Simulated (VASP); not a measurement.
Crystal: TaBiO4.

```
CELL_PARAMETERS angstrom
1.96228 -7.53123 0.00000
1.96228 7.53123 0.00000
0.00000 0.00000 5.63484
ATOMIC_POSITIONS crystal
Ta 0.91810 0.08190 0.25000
Ta 0.08190 0.91810 0.75000
Bi 0.68170 0.31830 0.25000
Bi 0.31830 0.68170 0.75000
O 0.00000 0.00000 0.00000
O 0.00000 0.00000 0.50000
O 0.38950 0.61050 0.25000
O 0.61050 0.38950 0.75000
O 0.82370 0.17630 0.48700
O 0.17630 0.82370 0.98700
O 0.17630 0.82370 0.51300
O 0.82370 0.17630 0.01300
```

| Property | Result |
| --- | --- |
| Program | VASP 6.6.1 |
| Task | relaxation of cell and atoms |
| Functional | PBE |
| Potentials or basis | VASP PAW PBE potentials, release 64 (Ta_pv, Bi_d, O) |
| Cutoff | 520 eV |
| k mesh | 7 × 7 × 5 |
| Occupations | gaussian, width 0.1 eV |
| Spin | no spin polarisation |

At the start: pressure 10.2 GPa; volume 13.88 Å³/atom.

**Question.** Where does the relaxation end?

**Answer.** Over 25 steps the energy falls by 168.3 meV/atom and the volume is 14.60 Å³/atom (+5.2 %); space group Cmcm (No. 63, to 0.05 Å).

The path:
| step | energy change (eV) | largest force (eV/Å) | pressure (GPa) | volume (Å³) |
| --- | --- | --- | --- | --- |
| 1 | 0.0000 | 3.2846 | 10.22 | 166.55 |
| 2 | -0.3529 | 1.3160 | -14.37 | 188.57 |
| 3 | -1.2224 | 1.4056 | -5.67 | 177.73 |
| 4 | -1.6372 | 1.1051 | 2.07 | 170.12 |
| 5 | -1.6373 | 1.1341 | 2.22 | 169.96 |
| 6 | -1.8913 | 0.5902 | 3.02 | 169.35 |
| 7 | -1.8960 | 0.4532 | 2.82 | 169.43 |
| 8 | -1.9391 | 0.4048 | -2.16 | 174.53 |
| 9 | -1.9473 | 0.3112 | -0.80 | 173.05 |
| 10 | -1.9747 | 0.3504 | -0.05 | 172.97 |
| 11 | -1.9838 | 0.5262 | 0.71 | 172.89 |
| 12 | -2.0000 | 0.1946 | 0.25 | 173.69 |
| 13 | -2.0017 | 0.2045 | 0.05 | 174.05 |
| 14 | -2.0094 | 0.1392 | -0.10 | 174.42 |
| 15 | -2.0134 | 0.1503 | -0.31 | 174.95 |
| 16 | -2.0186 | 0.0447 | 0.18 | 174.76 |
| 17 | -2.0187 | 0.0374 | 0.29 | 174.73 |
| 18 | -2.0194 | 0.0203 | -0.15 | 175.20 |
| 19 | -2.0194 | 0.0200 | -0.13 | 175.16 |
| 20 | -2.0199 | 0.0208 | -0.03 | 175.13 |
| 21 | -2.0199 | 0.0403 | 0.01 | 175.11 |
| 22 | -2.0200 | 0.0244 | 0.02 | 175.12 |
| 23 | -2.0200 | 0.0169 | 0.02 | 175.12 |
| 24 | -2.0200 | 0.0187 | 0.02 | 175.12 |
| 25 | -2.0200 | 0.0098 | 0.01 | 175.15 |

Final structure:
```
CELL_PARAMETERS angstrom
1.97273 -7.79459 0.00000
1.97273 7.79459 0.00000
0.00000 0.00000 5.69542
ATOMIC_POSITIONS crystal
Ta 0.91638 0.08362 0.25000
Ta 0.08362 0.91638 0.75000
Bi 0.69649 0.30351 0.25000
Bi 0.30351 0.69649 0.75000
O 0.00000 0.00000 0.00000
O 0.00000 0.00000 0.50000
O 0.40613 0.59387 0.25000
O 0.59387 0.40613 0.75000
O 0.81351 0.18649 0.48761
O 0.18649 0.81351 0.98761
O 0.18649 0.81351 0.51239
O 0.81351 0.18649 0.01239
```

The PBE cell relaxation behind this (12 atoms in its input) took 42 min of wall time on 4 MPI ranks of Intel Xeon Platinum 8488C (Sapphire Rapids). Command: `mpirun -np 4 vasp_std > vasp.out`. The host was shared with other jobs.
